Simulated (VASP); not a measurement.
# Si (P6_3/mmc) in VASP: single point with revPBE+D3(BJ)

Aim: the single point of Si with revPBE+D3(BJ).

All numbers are computed with VASP 6.6.1; they aren't measurements. Logs are shortened: lines on timing, memory, paths and dates and some standing lists are left out, and cuts for length are marked.

## Step 1: The cell of the first run

It takes space group P6_3/mmc (No. 194, hexagonal). The conventional cell has a = 2.444 Å, b = 2.444 Å, c = 4.152 Å, α = 90.00°, β = 90.00°, γ = 120.00°. Within 3.2 Å of Si (site symmetry -6m2) lie 12 Si at 2.44 to 2.51 Å.

## Step 2: Single point, revPBE+D3(BJ)

Input file INCAR:

```
ALGO = Normal
EDIFF = 1E-6
ENCUT = 520
GGA = RE
ISIF = 2
ISMEAR = 1
ISYM = 0
IVDW = 12
LASPH = T
LCHARG = F
LREAL = F
LWAVE = F
NBANDS = 11
NELM = 100
PREC = Accurate
SIGMA = 0.1
```

Input file KPOINTS:

```
Automatic mesh
0
Gamma
  13 13 7
  0.5 0.5 0.5
```

Input file POSCAR:

```
Si
1.0
    2.4440000000      0.0000000000      0.0000000000
   -1.2220000000      2.1165660900      0.0000000000
    0.0000000000      0.0000000000      4.1520000000
Si
2
Direct
    0.3333333333      0.6666666667      0.2500000000
    0.6666666667      0.3333333333      0.7500000000
```

Potentials or basis: VASP PAW PBE potentials, release 64 (Si).

The run is started by

```console
cat potpaw_PBE.64/Si/POTCAR > POTCAR
mpirun -np 1 vasp_std > vasp.out
```

OUTCAR:

```text
EDIFF = 1E-6
   ENCUT = 520
   GGA = RE
   ISIF = 2
   ISMEAR = 1
   ISYM = 0
   IVDW = 12
   LASPH = T
   LREAL = F
   NELM = 100
   PREC = Accurate
 IVDW          = 12

 ion  position               nearest neighbor table
   1  0.333  0.667  0.250-   2 2.51   2 2.51   2 2.51   2 2.51   2 2.51   2 2.51
   2  0.667  0.333  0.750-   1 2.51   1 2.51   1 2.51   1 2.51   1 2.51   1 2.51

IMPORTANT INFORMATION: All symmetrisations will be switched off!
NOSYMM: (Re-)initialisation of all symmetry stuff for point group C_1.

----------------------------------------------------------------------------------------

                                     Primitive cell

  volume of cell :      21.4778

  direct lattice vectors                    reciprocal lattice vectors
     2.444000000  0.000000000  0.000000000     0.409165303  0.236231697  0.000000000
    -1.222000000  2.116566090  0.000000000     0.000000000  0.472463395  0.000000000
     0.000000000  0.000000000  4.152000000     0.000000000  0.000000000  0.240847784

  length of vectors
     2.444000000  2.444000003  4.152000000     0.472463395  0.472463395  0.240847784

  position of ions in fractional coordinates (direct lattice)
     0.333333333  0.666666667  0.250000000
     0.666666667  0.333333333  0.750000000

  ion indices of the primitive-cell ions
   primitive index   ion index
                 1           1
                 2           2

----------------------------------------------------------------------------------------

 KPOINTS: Automatic mesh

Automatic generation of k-mesh.
 Grid dimensions read from file:
 generate k-points for:   13   13    7

 Generating k-lattice:

  Cartesian coordinates                     Fractional coordinates (reciprocal lattice)
     0.031474254  0.018171669  0.000000000     0.076923077  0.000000000  0.000000000
     0.000000000  0.036343338  0.000000000     0.000000000  0.076923077  0.000000000
     0.000000000  0.000000000  0.034406826     0.000000000  0.000000000  0.142857143

  Length of vectors
     0.036343338  0.036343338  0.034406826

  Shift w.r.t. Gamma in fractional coordinates (k-lattice)
     0.500000000  0.500000000  0.500000000

 Subroutine IBZKPT returns following result:
 ===========================================

 Found   1776 irreducible k-points:

 Following reciprocal coordinates:
            Coordinates               Weight
  0.038462  0.038462  0.071429      2.000000
 -0.038462  0.076923  0.071429      2.000000
 -0.076923  0.038462  0.071429      2.000000
 -0.038462 -0.038462  0.071429      2.000000
  0.038462 -0.076923  0.071429      2.000000
  0.076923 -0.038462  0.071429      2.000000
[... 16 lines left out ...]
  0.038462 -0.230769  0.071429      2.000000
  0.230769 -0.192308  0.071429      2.000000
 [... further k-points ...]
   k-points           NKPTS =   1776   k-points in BZ     NKDIM =   1776   number of bands    NBANDS=     11
   number of dos      NEDOS =    301   number of ions     NIONS =      2
   total plane-waves  NPLWV =  10368
   dimension x,y,z NGX =    18 NGY =   18 NGZ =   32
   dimension x,y,z NGXF=    36 NGYF=   36 NGZF=   64
   ions per type =               2
   NGX,Y,Z   is equivalent  to a cutoff of  12.24, 12.24, 12.81 a.u.
   NGXF,Y,Z  is equivalent  to a cutoff of  24.49, 24.49, 25.63 a.u.
 SYSTEM =  unknown system
   PREC   = accura    normal or accurate (medium, high low for compatibility)
   ISTART =      0    job   : 0-new  1-cont  2-samecut
   ICHARG =      2    charge: 1-file 2-atom 10-const
   ISPIN  =      1    spin polarized calculation?
   LNONCOLLINEAR =      F non collinear calculations
   LSORBIT =      F    spin-orbit coupling
   LASPH  =      T    aspherical Exc in radial PAW
   ENCUT  =  520.0 eV  38.22 Ry    6.18 a.u.   4.54  4.54  7.72*2*pi/ulx,y,z
   NELM   =    100;   NELMIN=  2; NELMDL= -5     # of ELM steps
   EDIFF  = 0.1E-05   stopping-criterion for ELM
   LREAL  =      F    real-space projection
   EDIFFG = 0.1E-04   stopping-criterion for IOM
   NSW    =      0    number of steps for IOM
   IBRION =     -1    ionic relax: 0-MD 1-quasi-New 2-CG
   NFREE  =      0    steps in history (QN), initial steepest desc. (CG)
   ISIF   =      2    stress and relaxation
   ISYM   =      0    0-nonsym 1-usesym 2-fastsym
   POTIM  = 0.5000    time-step for ionic-motion
   TEBEG  =    0.0;   TEEND  =   0.0 temperature during run
   PSTRESS=    0.0 pullay stress
   NELECT =       8.0000    total number of electrons
   NUPDOWN=      -1.0000    fix difference up-down
   EMIN   =  10.00;   EMAX   =-10.00  energy-range for DOS
   EFERMI =   0.00;   METHOD = LEGACY
   ISMEAR =     1;   SIGMA  =   0.10  broadening in eV -4-tet -1-fermi 0-gaus
   EFERMI_NEDOS =   21; number of points for ismear=-14 and -15
   IALGO  =     38    algorithm
   IMIX   =      4    mixing-type and parameters
     AMIX     =   0.40;   BMIX     =  1.00
     AMIX_MAG =   1.60;   BMIX_MAG =  1.00
  volume/ion in A,a.u.               =      10.74        72.47
  Fermi-wavevector in a.u.,A,eV,Ry     =   1.177899  2.225906 18.877348  1.387446
  Thomas-Fermi vector in A             =   2.314237
   LORBIT       =      0    0 simple, 1 ext, 2 COOP (PROOUT), +10 PAW based schemes
   GGA     = RE    functional components
   LHFCALC =     F    Hartree Fock is set to
   AEXX    =    0.0000 exact exchange contribution
   IVDW    =    12    specifies the selected vdW correction
   LEPSILON=     F    determine dielectric tensor
   LRPA    =     F    only Hartree local field effects (RPA)
 non-spin polarized calculation
 Methfessel and Paxton  Order N= 1 SIGMA  =   0.10
  energy-cutoff  :      520.00
  volume of cell :       21.48
 maximum number of plane-waves:       598
   NGX =  9   NGY =  9   NGZ = 15

 number of electron       8.0000001 magnetization

 Free energy of the ion-electron system (eV)
  ---------------------------------------------------
  ext. energy  EPLUGINS =         0.00000000
  ---------------------------------------------------
  free energy    TOTEN  =        -8.51170293 eV

  energy without entropy =       -8.51226518  energy(sigma->0) =       -8.51189035

 E-fermi :  14.6729     XC(G=0): -12.4329

 val. band max:       14.6546312917   @ k =   0.2692   0.4231  -0.2143
 cond. band min:      14.6788191621   @ k =  -0.2692  -0.1538   0.0714
 fundamental gap:      0.0241878704
 Fermi energy:        14.6729454682

 k-point     1 :       0.0385    0.0385    0.0714
  band No.  band energies     occupation
      1      -2.6595      2.00000
      2       4.4153      2.00000
      3       6.7156      2.00000
      4      23.8170      0.00000
      5      23.9976      0.00000
      6      25.7683      0.00000
      7      27.5290      0.00000
      8      27.6480      0.00000
      9      29.3255      0.00000
     10      30.0313      0.00000
     11      30.5711      0.00000

 k-point     2 :      -0.0385    0.0769    0.0714
  band No.  band energies     occupation
      1      -2.6595      2.00000
      2       4.4153      2.00000
      3       6.7156      2.00000
      4      23.8170      0.00000
      5      23.9976      0.00000
      6      25.7683      0.00000
      7      27.5290      0.00000
      8      27.6480      0.00000
      9      29.3255      0.00000
     10      30.0313      0.00000
     11      30.5711      0.00000

 k-point     3 :      -0.0769    0.0385    0.0714
  band No.  band energies     occupation
      1      -2.6595      2.00000
      2       4.4153      2.00000
      3       6.7156      2.00000
      4      23.8170      0.00000
      5      23.9976      0.00000
      6      25.7683      0.00000
      7      27.5290      0.00000
      8      27.6480      0.00000
      9      29.3255      0.00000
     10      30.0313      0.00000
     11      30.5711      0.00000

 k-point     4 :      -0.0385   -0.0385    0.0714
  band No.  band energies     occupation
      1      -2.6595      2.00000
      2       4.4153      2.00000
      3       6.7156      2.00000
      4      23.8170      0.00000
      5      23.9976      0.00000
      6      25.7683      0.00000
      7      27.5290      0.00000
      8      27.6480      0.00000
      9      29.3255      0.00000
     10      30.0313      0.00000
     11      30.5711      0.00000

 k-point     5 :       0.0385   -0.0769    0.0714
  band No.  band energies     occupation
      1      -2.6595      2.00000
      2       4.4153      2.00000
      3       6.7156      2.00000
      4      23.8170      0.00000
      5      23.9976      0.00000
      6      25.7683      0.00000
      7      27.5290      0.00000
      8      27.6480      0.00000
      9      29.3255      0.00000
     10      30.0313      0.00000
     11      30.5711      0.00000
[... 211 lines left out ...]
 k-point    21 :      -0.2308    0.1923    0.0714
  band No.  band energies     occupation
      1      -1.3231      2.00000
      2       5.6902      2.00000
      3       7.9650      2.00000
      4      16.5821     -0.00000
      5      20.7931      0.00000
      6      22.8822      0.00000
      7      24.4660      0.00000
      8      25.2627      0.00000
      9      27.0551      0.00000
     10      28.3043      0.00000
     11      29.4953      0.00000

 k-point    22 :      -0.1923   -0.0385    0.0714
  band No.  band energies     occupation
      1      -1.3231      2.00000
      2       5.6902      2.00000
      3       7.9650      2.00000
      4      16.5821     -0.00000
      5      20.7931      0.00000
      6      22.8822      0.00000
      7      24.4660      0.00000
      8      25.2627      0.00000
      9      27.0551      0.00000
     10      28.3043      0.00000
     11      29.4953      0.00000

 k-point    23 :       0.0385   -0.2308    0.0714
  band No.  band energies     occupation
      1      -1.3231      2.00000
      2       5.6902      2.00000
      3       7.9650      2.00000
      4      16.5821     -0.00000
      5      20.7931      0.00000
      6      22.8822      0.00000
      7      24.4660      0.00000
      8      25.2627      0.00000
      9      27.0551      0.00000
     10      28.3043      0.00000
     11      29.4953      0.00000

 k-point    24 :       0.2308   -0.1923    0.0714
  band No.  band energies     occupation
      1      -1.3231      2.00000
      2       5.6902      2.00000
      3       7.9650      2.00000
      4      16.5821     -0.00000
      5      20.7931      0.00000
      6      22.8822      0.00000
      7      24.4660      0.00000
      8      25.2627      0.00000
      9      27.0551      0.00000
     10      28.3043      0.00000
     11      29.4953      0.00000

 [... further k-points ...]

------------------------ aborting loop because EDIFF is reached ----------------------------------------

 Edisp (eV)   -2.28158

 E8    (eV) :    -1.5579

  FORCE on cell =-STRESS in cart. coord.  units (eV):
  Direction    XX          YY          ZZ          XY          YZ          ZX
  --------------------------------------------------------------------------------------
  -------------------------------------------------------------------------------------
  Total       4.45716     4.45716     4.13370    -0.00000     0.00000     0.00000
  in kB     332.48987   332.48984   308.36089    -0.00003     0.00001     0.00001
  external pressure =      324.45 kB  Pullay stress =        0.00 kB

 VOLUME and BASIS-vectors are now :
 -----------------------------------------------------------------------------
  energy-cutoff  :      520.00
  volume of cell :       21.48
      direct lattice vectors                 reciprocal lattice vectors
     2.444000000  0.000000000  0.000000000     0.409165303  0.236231697  0.000000000
    -1.222000000  2.116566090  0.000000000     0.000000000  0.472463395  0.000000000
     0.000000000  0.000000000  4.152000000     0.000000000  0.000000000  0.240847784

 POSITION                                       TOTAL-FORCE (eV/Angst)
 -----------------------------------------------------------------------------------
     -0.00000      1.41104      1.03800        -0.000000      0.000000      0.000000
      1.22200      0.70552      3.11400         0.000000     -0.000000     -0.000000
 -----------------------------------------------------------------------------------
    total drift:                               -0.000000     -0.000000      0.000000

  FREE ENERGIE OF THE ION-ELECTRON SYSTEM (eV)
  ---------------------------------------------------
  free  energy   TOTEN  =       -10.7932784363 eV

  energy  without entropy=      -10.7938406925  energy(sigma->0) =      -10.79346586
```

Wall time 4.6 min (1 thread of AMD EPYC 7R13, shared host); peak memory 0.39 GiB.

Results:

* Free energy: -10.7933 eV
* Pressure: 32.4 GPa
* Band gap on the k mesh: zero (band 4 reaches 24.74 eV, above the bottom of band 5 at 11.06 eV)
* Dispersion energy per atom: -1.141 eV

Caveat: the PAW data sets were made with another functional, which shifts forces and pressure a little; pairwise dispersion overbinds metals, which lowers pressure and volume.
